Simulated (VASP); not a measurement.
# Pr4Hg (Cmmm) in VASP: a series of runs

Pr4Hg is run at these levels: PBE; tasks: relaxation of cell and atoms, single point.

Everything below comes from runs of VASP 6.6.1. Logs are shortened: lines on timing, memory, paths and dates and some standing lists are left out, and cuts for length are marked.

### 1 The cell of the first run

It takes space group Cmmm (No. 65, orthorhombic). The conventional cell has a = 8.249 Å, b = 8.662 Å, c = 3.704 Å, α = 90.00°, β = 90.00°, γ = 90.00°. Pr (site symmetry m2m) has 2 Hg at 2.47 Å and 5 Pr at 3.28 to 3.41 Å within 3.5 Å. Within 3.1 Å of Pr (site symmetry 2mm) lie 1 Hg at 2.35 Å. Within 3.1 Å of Hg (site symmetry mmm) lie 6 Pr at 2.35 to 2.47 Å.

The cell was generated, and may not be a known phase.

### 2 Relaxation of cell and atoms, PBE

File INCAR:

```
SYSTEM = Pr4Hg
ALGO = Normal
EDIFF = 1E-7
EDIFFG = -0.08
ENCUT = 500
GGA = PE
GGA_COMPAT = .False.
IBRION = 2
ISIF = 3
ISMEAR = 0
LASPH = .True.
LCHARG = .False.
LMAXMIX = 6
LREAL = .False.
LWAVE = .False.
NELM = 200
NELMIN = 4
NSW = 36
PREC = Accurate
SIGMA = 0.2
```

File KPOINTS:

```
k-points
0
Gamma
  3 3 4
  0 0 0
```

File POSCAR:

```
Pr4Hg
1.0
    4.1245248200     -4.3310373300      0.0000000000
    4.1245248200      4.3310373300      0.0000000000
    0.0000000000      0.0000000000      3.7036973900
Pr Hg
4 1
Direct
    0.8105999900      0.1894000100      0.5000000000
    0.1894000100      0.8105999900      0.5000000000
    0.2852000000      0.2852000000      0.0000000000
    0.7148000000      0.7148000000      0.0000000000
    0.0000000000      0.0000000000      0.0000000000
```

Potentials or basis: VASP PAW PBE potentials, release 64 (Pr_3, Hg), 4f in core.

The run is started by

```bash
$ cat potpaw_PBE.64/Pr_3/POTCAR potpaw_PBE.64/Hg/POTCAR > POTCAR
$ mpirun -np 1 vasp_std > vasp.out
```

OUTCAR:

```text
SYSTEM = Pr4Hg
   EDIFF = 1E-7
   EDIFFG = -0.08
   ENCUT = 500
   GGA = PE
   IBRION = 2
   ISIF = 3
   ISMEAR = 0
   LASPH = .True.
   LREAL = .False.
   NELM = 200
   NELMIN = 4
   NSW = 36
   PREC = Accurate

 ion  position               nearest neighbor table
   1  0.811  0.189  0.500-   5 2.47   5 2.47   2 3.28   3 3.41   3 3.41   4 3.41   4 3.41   4 3.72
                             4 3.72   3 3.72   3 3.72
   2  0.189  0.811  0.500-   5 2.47   5 2.47   1 3.28   3 3.41   3 3.41   4 3.41   4 3.41   4 3.72
                             4 3.72   3 3.72   3 3.72
   3  0.285  0.285  0.000-   5 2.35   2 3.41   1 3.41   1 3.41   2 3.41   4 3.54   2 3.72   2 3.72
                             1 3.72   1 3.72
   4  0.715  0.715  0.000-   5 2.35   2 3.41   1 3.41   1 3.41   2 3.41   3 3.54   1 3.72   1 3.72
                             2 3.72   2 3.72
   5  0.000  0.000  0.000-   3 2.35   4 2.35   1 2.47   2 2.47   1 2.47   2 2.47

  LATTYP: Found a base centered orthorhombic cell.
 ALAT       =     8.2490496400
 B/A-ratio  =     1.0500694065
 C/A-ratio  =     0.4489847378

  Lattice vectors:

 A1 = (   4.1245248200,  -4.3310373300,   0.0000000000)
 A2 = (   4.1245248200,   4.3310373300,   0.0000000000)
 A3 = (   0.0000000000,   0.0000000000,   3.7036973900)

Analysis of symmetry for initial positions (statically):
=====================================================================
 Subroutine PRICEL returns:
 Original cell was already a primitive cell.

 Routine SETGRP: Setting up the symmetry group for a
 base centered orthorhombic supercell.

 Subroutine GETGRP returns: Found  8 space group operations
 (whereof  8 operations were pure point group operations)
 out of a pool of  8 trial point group operations.

The static configuration has the point symmetry D_2h.

Analysis of symmetry for dynamics (positions and initial velocities):
=====================================================================
 Subroutine PRICEL returns:
 Original cell was already a primitive cell.

 Routine SETGRP: Setting up the symmetry group for a
 base centered orthorhombic supercell.

 Subroutine GETGRP returns: Found  8 space group operations
 (whereof  8 operations were pure point group operations)
 out of a pool of  8 trial point group operations.

The dynamic configuration has the point symmetry D_2h.

 Subroutine INISYM returns: Found  8 space group operations
 (whereof  8 operations are pure point group operations),
 and found     1 'primitive' translations

----------------------------------------------------------------------------------------

                                     Primitive cell

  volume of cell :     132.3218

  direct lattice vectors                    reciprocal lattice vectors
     4.124524820 -4.331037330  0.000000000     0.121226086 -0.115445784  0.000000000
     4.124524820  4.331037330  0.000000000     0.121226086  0.115445784  0.000000000
     0.000000000  0.000000000  3.703697390     0.000000000  0.000000000  0.270000460

  length of vectors
     5.980768290  5.980768290  3.703697390     0.167402189  0.167402189  0.270000460

  position of ions in fractional coordinates (direct lattice)
     0.810599990  0.189400010  0.500000000
     0.189400010  0.810599990  0.500000000
     0.285200000  0.285200000  0.000000000
     0.714800000  0.714800000  0.000000000
     0.000000000  0.000000000  0.000000000

  ion indices of the primitive-cell ions
   primitive index   ion index
                 1           1
                 2           2
                 3           3
                 4           4
                 5           5

----------------------------------------------------------------------------------------

 KPOINTS: k-points

Automatic generation of k-mesh.
 Grid dimensions read from file:
 generate k-points for:    3    3    4

 Generating k-lattice:

  Cartesian coordinates                     Fractional coordinates (reciprocal lattice)
     0.040408695 -0.038481928  0.000000000     0.333333333 -0.000000000  0.000000000
[... 46 lines left out ...]
   EFERMI =   0.00;   METHOD = LEGACY
   ISMEAR =     0;   SIGMA  =   0.20  broadening in eV -4-tet -1-fermi 0-gaus
   EFERMI_NEDOS =   21; number of points for ismear=-14 and -15
   IALGO  =     38    algorithm
   IMIX   =      4    mixing-type and parameters
     AMIX     =   0.40;   BMIX     =  1.00
     AMIX_MAG =   1.60;   BMIX_MAG =  1.00
  volume/ion in A,a.u.               =      26.46       178.59
  Fermi-wavevector in a.u.,A,eV,Ry     =   1.229118  2.322697 20.554758  1.510732
  Thomas-Fermi vector in A             =   2.364018
   LORBIT       =      0    0 simple, 1 ext, 2 COOP (PROOUT), +10 PAW based schemes
   GGA     = PE    functional components
   LHFCALC =     F    Hartree Fock is set to
   AEXX    =    0.0000 exact exchange contribution
   IVDW    =     0    specifies the selected vdW correction
   LEPSILON=     F    determine dielectric tensor
   LRPA    =     F    only Hartree local field effects (RPA)
 conjugate gradient relaxation of ions
 non-spin polarized calculation
 Gauss-broadening in eV      SIGMA  =   0.20
  energy-cutoff  :      500.00
  volume of cell :      132.32
 maximum number of plane-waves:      3383
 NGX is ok and might be reduce to    48
   NGX = 21   NGY = 21   NGZ = 13

--------------------------------------- Ionic step        1  -------------------------------------------

 number of electron      55.9999999 magnetization

 Free energy of the ion-electron system (eV)
  ---------------------------------------------------
  ext. energy  EPLUGINS =         0.00000000
  ---------------------------------------------------
  free energy    TOTEN  =        -6.17865661 eV

  energy without entropy =       -6.05138039  energy(sigma->0) =       -6.11501850

 E-fermi :   5.2022     XC(G=0): -10.6487

 val. band max:        5.2014321634   @ k =   0.0000   0.0000   0.2500
 cond. band min:       5.2075502794   @ k =  -0.3333   0.3333   0.2500
 fundamental gap:      0.0061181160
 Fermi energy:         5.2022123518

 k-point     1 :       0.0000    0.0000    0.0000
  band No.  band energies     occupation
      1     -31.3254      2.00000
      2     -31.1297      2.00000
      3     -30.8931      2.00000
      4     -30.8021      2.00000
      5     -15.1331      2.00000
      6     -13.9894      2.00000
[... 531 lines left out ...]
  FREE ENERGIE OF THE ION-ELECTRON SYSTEM (eV)
  ---------------------------------------------------
  free  energy   TOTEN  =       -13.5620562345 eV

  energy  without entropy=      -13.2480610185  energy(sigma->0) =      -13.40505863

[... ionic steps 4 to 19 ...]

--------------------------------------- Ionic step       20  -------------------------------------------

 number of electron      56.0000008 magnetization

------------------------ aborting loop because EDIFF is reached ----------------------------------------

  FORCE on cell =-STRESS in cart. coord.  units (eV):
  Direction    XX          YY          ZZ          XY          YZ          ZX
  --------------------------------------------------------------------------------------
  -------------------------------------------------------------------------------------
  Total       -0.0161416      0.1185254      0.1206018      0.0000000      0.0000000      0.0000000
  in kB       -0.1389429      1.0202357      1.0381091      0.0000000      0.0000000      0.0000000
  external PRESSURE =       0.6398006 kB  Pullay stress =       0.0000000 kB
[... 63 lines left out ...]
  energy  without entropy=      -18.5722031850  energy(sigma->0) =      -18.64372622

--------------------------------------- Ionic step       22  -------------------------------------------

 number of electron      56.0000008 magnetization

 Free energy of the ion-electron system (eV)
  ---------------------------------------------------
  ext. energy  EPLUGINS =         0.00000000
  ---------------------------------------------------
  free energy    TOTEN  =       -18.72076071 eV

  energy without entropy =      -18.57560992  energy(sigma->0) =      -18.64818531

 E-fermi :   2.9420     XC(G=0):  -9.2767

 val. band max:        2.9334881445   @ k =   0.3333   0.0000   0.5000
 cond. band min:       2.9501115501   @ k =   0.3333   0.3333   0.0000
 fundamental gap:      0.0166234056
 Fermi energy:         2.9419585831

 k-point     1 :       0.0000    0.0000    0.0000
  band No.  band energies     occupation
      1     -33.7962      2.00000
      2     -33.7844      2.00000
      3     -33.6226      2.00000
      4     -33.5806      2.00000
      5     -16.0761      2.00000
      6     -15.9642      2.00000
[... 453 lines left out ...]
  FREE ENERGIE OF THE ION-ELECTRON SYSTEM (eV)
  ---------------------------------------------------
  free  energy   TOTEN  =       -18.7207607074 eV

  energy  without entropy=      -18.5756099195  energy(sigma->0) =      -18.64818531

 reached required accuracy - stopping structural energy minimisation
```

It took 13 min on 1 thread of AMD EPYC 9R45 (Zen 5), shared host; peak memory 0.24 GiB.

Results:

```yaml
Free_energy: -18.7208 eV
Relaxed_volume: 37.22 Å³/atom
Relaxed_cell: a = 7.313 Å, b = 7.313 Å, c = 3.509 Å, α = 90.00°, β = 90.00°, γ = 97.43°
Space_group_after_relaxing_to_0.1_Å: Cmmm (No. 65)
Energy_gained_by_relaxing: 2508.4 meV/atom
Ionic_steps: 22
Pressure_after_relaxing: 0.0 GPa
Largest_force_after_relaxing: 0.068 eV/Å
Band_gap_on_the_k_mesh: zero (bands 28 and 29 overlap by 0.53 eV)
```

Forces on the atoms (eV/Å):
```
Pr   0.000 -0.019  0.000
Pr   0.000  0.019  0.000
Pr   0.068  0.000  0.000
Pr  -0.068  0.000  0.000
Hg   0.000  0.000  0.000
```

The path:
| step | energy change (eV) | largest force (eV/Å) | pressure (GPa) | volume (Å³) |
| --- | --- | --- | --- | --- |
| 1 | 0.0000 | 11.5508 | 56.67 | 132.32 |
| 2 | -5.7845 | 0.5880 | -4.97 | 403.35 |
| 3 | -7.3834 | 0.2763 | -5.55 | 350.40 |
| 4 | -8.8406 | 0.0857 | -5.94 | 308.75 |
| 5 | -12.0834 | 0.5719 | -2.03 | 208.35 |
| 6 | -12.0476 | 1.2293 | 1.57 | 189.51 |
| 7 | -12.1325 | 0.8031 | -0.73 | 200.23 |
| 8 | -12.1319 | 0.8555 | -0.44 | 198.68 |
| 9 | -12.1994 | 0.7442 | -0.14 | 195.56 |
| 10 | -12.3093 | 0.3460 | 0.99 | 186.32 |
| 11 | -12.3663 | 0.1632 | 0.40 | 188.51 |
| 12 | -12.4155 | 0.2205 | -0.59 | 192.99 |
| 13 | -12.4510 | 0.1824 | -0.27 | 190.77 |
| 14 | -12.4719 | 0.2161 | 0.15 | 187.96 |
| 15 | -12.4736 | 0.2343 | 0.31 | 186.88 |
| 16 | -12.4907 | 0.2176 | -0.04 | 188.57 |
| 17 | -12.4982 | 0.2046 | -0.48 | 190.66 |
| 18 | -12.5112 | 0.1999 | -0.24 | 188.88 |
| 19 | -12.5206 | 0.2933 | 0.15 | 186.06 |
| 20 | -12.5325 | 0.1898 | 0.06 | 186.13 |
| 21 | -12.5366 | 0.0853 | -0.01 | 186.18 |
| 22 | -12.5421 | 0.0676 | -0.01 | 186.09 |

Final structure:
```xyz
5
Lattice="4.8250 -5.4950 0.0000 4.8250 5.4950 0.0000 0.0000 0.0000 3.5094" Properties=species:S:1:pos:R:3 pbc="T T T"
Pr    4.8250   -2.8578    1.7547
Pr    4.8250    2.8578    1.7547
Pr    3.1028    0.0000    0.0000
Pr    6.5471    0.0000    3.5094
Hg    0.0000    0.0000    0.0000
```

Levels at points of the mesh, in eV from the Fermi level:
```tsv
k point	band 26	band 27	band 28	band 29	band 30	band 31
(0.00, 0.00, 0.00)	-1.34	-0.21	0.08	0.20	0.34	0.78
(0.00, 0.00, 0.50)	-0.51	-0.44	-0.38	-0.30	-0.12	0.50
```

Caveat: the k points lie up to 0.45 Å⁻¹ apart in the final cell, too coarse for converged energies and pressures of a metal; the volume moved by over 15 % at a fixed basis, so the end points are rough; the highest band is partly filled, so the run has too few bands; spin-orbit coupling is left out, which moves the levels of the heavy elements; the 4f electrons are frozen in the core, so they carry no moment and show no levels; the relaxation stopped at a loose force limit of 0.08 eV/Å, so its end isn't a converged minimum.

[end of part 1 of 2]

The gap in the log of VASP goes by the Fermi energy; the results here count the filled bands.